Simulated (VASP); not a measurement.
# Na2HgSbBr6: convergence with the SCF threshold and plane-wave cutoff

Aim: find how far the SCF threshold and plane-wave cutoff must be pushed for Na2HgSbBr6, and what that costs. The atoms are off their equilibrium sites, so that forces can be compared too. The series runs use PBEsol, on a cell relaxed with PBE. The SCF threshold tried: EDIFF = 0.01; EDIFF = 0.001; EDIFF = 1E-04; EDIFF = 1E-05; EDIFF = 1E-06; EDIFF = 1E-08. The plane-wave cutoff tried: ENCUT = 160; ENCUT = 190; ENCUT = 230; ENCUT = 260; ENCUT = 300; ENCUT = 340; ENCUT = 420; ENCUT = 520. The cell is invented: it takes the structure of a Materials Project entry for Cs2HgSbBr6 (space group 225 there), with some of its atoms replaced by other elements, volume scaled by an estimate. It may not be a known or stable phase.

Method: PBE; plane waves and PAW (Hg, Sb, Br, Na_pv), in the first sound run; inputs show where later runs differ, in VASP 6.6.1.

### Step 1. Set-up

Before any relaxation, the start is as follows. The structure is cubic, space group Fm-3m (No. 225). Conventional cell: a = 10.990 Å, b = 10.990 Å, c = 10.990 Å, α = 90.00°, β = 90.00°, γ = 90.00°. Nearest to Hg lie 6 Br at 2.85 Å. Nearest to Sb lie 6 Br at 2.65 Å. Nearest to Br lie 1 Sb at 2.65 Å and 1 Hg at 2.85 Å. Nearest to Na lie 12 Br at 3.89 Å. It derives from Cs2HgSbBr6. it takes the structure of a Materials Project entry for Cs2HgSbBr6 (space group 225 there), with some of its atoms replaced by other elements, volume scaled by an estimate. Farther neighbours and most contacts between anions are not listed.

### Step 2. Rough relaxation of the start cell

The start is only an estimate, so a cheap relaxation brings it near a minimum before any careful run. PBE, the usual starting point, adds the gradient of the density.

Contents of INCAR:

```
SYSTEM = Na2HgSbBr6
PREC = Normal
ENCUT = 400
EDIFF = 1E-05
NELM = 60
ISMEAR = -1
SIGMA = 0.05
LREAL = .FALSE.
ALGO = Fast
GGA = PE
NBANDS = 46
LORBIT = 11
LWAVE = .FALSE.
LCHARG = .FALSE.
KPAR = 2
NCORE = 2
IBRION = 2
NSW = 40
ISIF = 3
EDIFFG = -0.04
```

Contents of POSCAR:

```
Na2HgSbBr6
1.0
    0.0000000000      5.4952090000      5.4952090000
    5.4952090000      0.0000000000      5.4952090000
    5.4952090000      5.4952090000      0.0000000000
Hg Sb Br Na
1 1 6 2
Direct
    0.5000000000      0.5000000000      0.5000000000
    0.0000000000      0.0000000000      0.0000000000
    0.7588910000      0.2411090000      0.2411090000
    0.2411090000      0.2411090000      0.7588910000
    0.2411090000      0.7588910000      0.7588910000
    0.2411090000      0.7588910000      0.2411090000
    0.7588910000      0.2411090000      0.7588910000
    0.7588910000      0.7588910000      0.2411090000
    0.7500000000      0.7500000000      0.7500000000
    0.2500000000      0.2500000000      0.2500000000
```

Contents of KPOINTS:

```
Automatic mesh
0
Gamma
3 3 3
0 0 0
```

Potentials, in the order of the species: Hg, Sb, Br and Na_pv (PBE family, release 64).

The run is started by

```console
mpirun -np 4 vasp_std
```

The program printed:

```text
[banner, memory and clock lines left out]
running    4 mpi-ranks, on    1 nodes
 distrk:  each k-point on    2 cores,    2 groups
 distr:  one band on    2 cores,    1 groups

 POSCAR found type information on POSCAR HgSbBrNa
 POSCAR found :  4 types and      10 ions
 LDA part: xc-table for (Slater+PW92), standard interpolation
 POSCAR, INCAR and KPOINTS ok, starting setup
 FFT: planning ... GRIDC
 FFT: planning ... GRID_SOFT
 FFT: planning ... GRID
 WAVECAR not read
 entering main loop
       N       E                     dE             d eps       ncg     rms          rms(c)
DAV:   1     0.561207676862E+03    0.56121E+03   -0.27096E+04   384   0.113E+03
DAV:   2     0.368461409175E+02   -0.52436E+03   -0.50698E+03   446   0.289E+02
DAV:   3    -0.229654916371E+02   -0.59812E+02   -0.59257E+02   432   0.107E+02
DAV:   4    -0.249597012498E+02   -0.19942E+01   -0.19821E+01   428   0.223E+01
DAV:   5    -0.250062271363E+02   -0.46526E-01   -0.46506E-01   442   0.332E+00    0.130E+01
RMM:   6    -0.239992041240E+02    0.10070E+01   -0.15188E+00   368   0.402E+00    0.810E+00
RMM:   7    -0.238591885576E+02    0.14002E+00   -0.14325E+00   370   0.332E+00    0.173E+00
RMM:   8    -0.238387128469E+02    0.20476E-01   -0.87333E-02   418   0.139E+00    0.750E-01
RMM:   9    -0.238369370835E+02    0.17758E-02   -0.38311E-02   396   0.860E-01    0.277E-01
RMM:  10    -0.238368596075E+02    0.77476E-04   -0.11052E-02   460   0.467E-01    0.113E-01
RMM:  11    -0.238369888966E+02   -0.12929E-03   -0.16551E-03   401   0.201E-01    0.904E-02
RMM:  12    -0.238369726938E+02    0.16203E-04   -0.37118E-04   423   0.101E-01    0.210E-02
RMM:  13    -0.238369777615E+02   -0.50677E-05   -0.13887E-04   424   0.495E-02    0.716E-03
RMM:  14    -0.238369784723E+02   -0.71080E-06   -0.20470E-05   285   0.230E-02
   1 F= -.23836978E+02 E0= -.23818239E+02  d E =-.238370E+02
 curvature:   0.00 expect dE= 0.000E+00 dE for cont linesearch  0.000E+00
 trial: gam= 0.00000 g(F)=  0.204E+00 g(S)=  0.101E+01 ort = 0.000E+00 (trialstep = 0.100E+01)
 search vector abs. value=  0.121E+01
 bond charge predicted
       N       E                     dE             d eps       ncg     rms          rms(c)
DAV:   1    -0.303509193519E+02   -0.65139E+01   -0.15382E+02   380   0.813E+01    0.204E+01
RMM:   2    -0.254288430261E+02    0.49221E+01   -0.10052E+01   372   0.177E+01    0.787E+00
RMM:   3    -0.246016312079E+02    0.82721E+00   -0.26299E+00   404   0.726E+00    0.545E+00
RMM:   4    -0.244221459344E+02    0.17949E+00   -0.11238E+00   453   0.430E+00    0.236E+00
RMM:   5    -0.244071914715E+02    0.14954E-01   -0.74893E-02   407   0.137E+00    0.371E-01
RMM:   6    -0.244081526101E+02   -0.96114E-03   -0.21452E-02   427   0.640E-01    0.161E-01
RMM:   7    -0.244083664140E+02   -0.21380E-03   -0.25465E-03   449   0.282E-01    0.102E-01
RMM:   8    -0.244084620667E+02   -0.95653E-04   -0.76778E-04   420   0.135E-01    0.305E-02
RMM:   9    -0.244084785042E+02   -0.16438E-04   -0.13275E-04   399   0.705E-02    0.129E-02
RMM:  10    -0.244084791451E+02   -0.64091E-06   -0.45833E-05   284   0.356E-02
   2 F= -.24408479E+02 E0= -.24392261E+02  d E =-.571501E+00
 trial-energy change:   -0.571501  1 .order   -0.615170   -1.212920   -0.017420
 step:   1.0188(harm=  1.0146)  dis= 0.04125  next Energy=   -24.408642 (dE=-0.572E+00)
 reached required accuracy - stopping structural energy minimisation
```

It took 20 s on 4 MPI ranks of AMD EPYC 7R43, shared host; peak memory 0.62 GiB; 77 s of CPU time.

The logs omit lines about the potential files and the build; timing stands in the text.

From OUTCAR (step 2):

```text
ion  position               nearest neighbor table
   1  0.500  0.500  0.500-   3 2.85   4 2.85   5 2.85   6 2.85   7 2.85   8 2.85
   2  0.000  0.000  0.000-   3 2.65   4 2.65   5 2.65   6 2.65   7 2.65   8 2.65
   3  0.759  0.241  0.241-   2 2.65   1 2.85
   4  0.241  0.241  0.759-   2 2.65   1 2.85
   5  0.241  0.759  0.759-   2 2.65   1 2.85
   6  0.241  0.759  0.241-   2 2.65   1 2.85
   7  0.759  0.241  0.759-   2 2.65   1 2.85
   8  0.759  0.759  0.241-   2 2.65   1 2.85
   9  0.750  0.750  0.750-
  10  0.250  0.250  0.250-

  LATTYP: Found a face centered cubic cell.
 ALAT       =    10.9904180000

 Subroutine GETGRP returns: Found 48 space group operations
 (whereof 48 operations were pure point group operations)

The static configuration has the point symmetry O_h .

 Found      4 irreducible k-points:

   k-points           NKPTS =      4   k-points in BZ     NKDIM =      4   number of bands    NBANDS=     46

   dimension x,y,z NGX =    40 NGY =   40 NGZ =   40
   dimension x,y,z NGXF=    80 NGYF=   80 NGZF=   80

   ENCUT  =  400.0 eV  29.40 Ry    5.42 a.u.  12.67 12.67 12.67*2*pi/ulx,y,z

   NELECT =      73.0000    total number of electrons

 k-points in reciprocal lattice and weights: Automatic mesh
   0.00000000  0.00000000  0.00000000       0.037
   0.33333333  0.00000000  0.00000000       0.296
   0.33333333  0.33333333  0.00000000       0.222
  -0.33333333  0.33333333  0.00000000       0.444

 average (electrostatic) potential at core
       1 -41.8742       2 -92.8816       3 -64.7891       4 -64.7891       5 -64.7891
       6 -64.7891       7 -64.7891       8 -64.7891       9 -50.5985      10 -50.5985

 E-fermi :   0.7730

 k-point     1 :       0.0000    0.0000    0.0000
  band No.  band energies     occupation
    ...
     32      -1.2695      2.00000
     33      -1.2695      2.00000
     34      -0.9662      2.00000
     35      -0.9662      2.00000
     36      -0.9662      2.00000
     37       2.2162      0.00000
     38       2.3425      0.00000
     39       2.3425      0.00000
     40       2.3425      0.00000
     41       2.7071      0.00000
    ...

 k-point     2 :       0.3333    0.0000    0.0000
  band No.  band energies     occupation
    ...
     33      -1.2384      2.00000
     34      -1.1323      2.00000
     35      -1.1323      2.00000
     36      -1.1089      2.00000
     37       0.5460      1.97887
     38       2.9015      0.00000
     39       3.2980      0.00000
     40       3.2980      0.00000
     41       3.4069      0.00000
     42       4.2185      0.00000
    ...

 k-point     3 :       0.3333    0.3333    0.0000
  band No.  band energies     occupation
    ...
     32      -1.3721      2.00000
     33      -1.3721      2.00000
     34      -1.2742      2.00000
     35      -0.9714      2.00000
     36      -0.6463      2.00000
     37       1.6069      0.00000
     38       2.6734      0.00000
     39       2.6735      0.00000
     40       3.1026      0.00000
     41       3.5859      0.00000
    ...

  Total        0.0843658      0.0843658      0.0843658      0.0000000      0.0000000     -0.0000000
  in kB        0.3617773      0.3617773      0.3617773      0.0000000      0.0000000     -0.0000000
  external PRESSURE =       0.3617773 kB  Pullay stress =       0.0000000 kB

  energy-cutoff  :      400.00
  volume of cell :      373.62
      direct lattice vectors                 reciprocal lattice vectors
    -0.000000000  5.716565348  5.716565348    -0.087465107  0.087465107  0.087465107
     5.716565348 -0.000000000  5.716565348     0.087465107 -0.087465107  0.087465107
     5.716565348  5.716565348  0.000000000     0.087465107  0.087465107 -0.087465107

 POSITION                                       TOTAL-FORCE (eV/Angst)
 -----------------------------------------------------------------------------------
      5.71657      5.71657      5.71657         0.000000      0.000000     -0.000000
      5.71657      5.71657     11.43313         0.000000      0.000000     -0.000000
      2.79875      5.71657      5.71657         0.029738      0.000000      0.000000
      5.71657      5.71657      2.79875         0.000000      0.000000      0.029738
      8.63438      5.71657      5.71657        -0.029738      0.000000     -0.000000
      5.71657      2.79875      5.71657         0.000000      0.029738      0.000000
      5.71657      8.63438      5.71657         0.000000     -0.029738     -0.000000
      5.71657      5.71657      8.63438         0.000000      0.000000     -0.029738
      8.57485      8.57485      8.57485        -0.000000     -0.000000     -0.000000
      2.85828      2.85828      2.85828         0.000000      0.000000      0.000000
 -----------------------------------------------------------------------------------
    total drift:                               -0.000000      0.000000      0.000000

  FREE ENERGIE OF THE ION-ELECTRON SYSTEM (eV)
  ---------------------------------------------------
  free  energy   TOTEN  =       -24.4084791451 eV

  energy  without entropy=      -24.3760433361  energy(sigma->0) =      -24.39226124

 reached required accuracy - stopping structural energy minimisation

 total charge
# of ion       s       p       d       tot
------------------------------------------
    1        0.785   0.196   9.402  10.383
    2        1.336   0.841   0.063   2.240
    3        1.619   3.208   0.014   4.841
    4        1.619   3.208   0.014   4.841
    5        1.619   3.208   0.014   4.841
    6        1.619   3.208   0.014   4.841
    7        1.619   3.208   0.014   4.841
    8        1.619   3.208   0.014   4.841
    9        0.008   5.946   0.000   5.955
   10        0.008   5.946   0.000   5.955
--------------------------------------------------
tot         11.853  32.178   9.550  53.581

[... 1 further part left out ...]
```

CONTCAR:

```
Na2HgSbBr6
   1.00000000000000
    -0.0000000000000000    5.7165653479317422    5.7165653479317422
     5.7165653479317422   -0.0000000000000000    5.7165653479317422
     5.7165653479317422    5.7165653479317422    0.0000000000000000
  Hg              Sb              Br              Na
     1     1     6     2
Direct
     0.5000000000000000    0.5000000000000000    0.5000000000000000
     1.0000000000000000    1.0000000000000000    0.0000000000000000
     0.7552069952499655    0.2447930047500345    0.2447930047500345
     0.2447930047500345    0.2447930047500345    0.7552069952499655
     0.2447930047500345    0.7552069952499655    0.7552069952499655
     0.2447930047500345    0.7552069952499655    0.2447930047500345
     0.7552069952499655    0.2447930047500345    0.7552069952499655
     0.7552069952499655    0.7552069952499655    0.2447930047500345
     0.7500000000000000    0.7500000000000000    0.7500000000000000
     0.2500000000000000    0.2500000000000000    0.2500000000000000
```

This run has no spin polarisation. Its electron count is odd, so without a moment it is a metal by construction. The k-mesh is coarse for a metal. This relaxation is a rough one on cheap settings, only to bring the start near its minimum. After so large a change of volume the plane waves of the start cell no longer fit, so the final stress carries a basis-set error. The run keeps the 48 symmetry operations of its start, so it cannot find a distortion of lower symmetry.

Step by step:

```
step  energy less that of the first step (eV)  largest force (eV/Å)  pressure (GPa)  volume (Å³)
   1                                   0.0000                0.8393            4.03       331.88
   2                                  -0.5715                0.0297            0.04       373.62
```

```
conventional cell, symmetrised  before   after   change
                         a (Å)  10.990  11.433   +4.0 %
                         b (Å)  10.990  11.433   +4.0 %
                         c (Å)  10.990  11.433   +4.0 %
              volume (Å³/atom)   33.19   37.36  +12.6 %
```

The atoms that moved most (Å, as changes of fractional coordinates times the final cell):

```
atom      dx      dy      dz  length
 Br3   0.042   0.000   0.000   0.042
 Br4   0.000   0.000   0.042   0.042
 Br5  -0.042   0.000   0.000   0.042
 Br6   0.000   0.042   0.000   0.042
 Br7   0.000  -0.042   0.000   0.042
 Br8   0.000   0.000  -0.042   0.042
```

The relaxed structure:

```xyz
10
Lattice="0.0000 5.7166 5.7166 5.7166 0.0000 5.7166 5.7166 5.7166 0.0000" Properties=species:S:1:pos:R:3 pbc="T T T"
Hg    5.7166    5.7166    5.7166
Sb    0.0000    0.0000    0.0000
Br    2.7988    5.7166    5.7166
Br    5.7166    5.7166    2.7988
Br    8.6344    5.7166    5.7166
Br    5.7166    2.7988    5.7166
Br    5.7166    8.6344    5.7166
Br    5.7166    5.7166    8.6344
Na    8.5748    8.5748    8.5748
Na    2.8583    2.8583    2.8583
```

Numbers from this step:

```yaml
electrons: 73
bands: 46
irreducible_k_points: 4
symmetry_operations: 48
free_energy_toten: -24.41 eV
energy_at_zero_smearing: -24.39 eV
fermi_energy: 0.773 eV
pressure: 0.03618 GPa
metallic: yes
scf_cycles_over_all_ionic_steps: 24
```

It ends with a largest force of 0.030 eV/Å and a pressure of 0.04 GPa.

[end of part 1 of 5]

[Lines on the potential files, build, host, timing and source positions are cut from VASP's logs without a mark.]

[Logs are printed without paths, hosts, clocks, repeated set-up lines and the standing remarks that a program may print on its own settings, such as how far it seeks lower states.]

[Hosts, paths, dates, database ids (printed as entryN), source tags and the programs' standing remarks are cut or masked in the printed files.]

[A measured line is paired with the nearest computed mode of its activity, which favours agreement.]

[In band tables of VASP the shares of atoms and orbitals are scaled to a sum of 1 inside the atoms' spheres.]
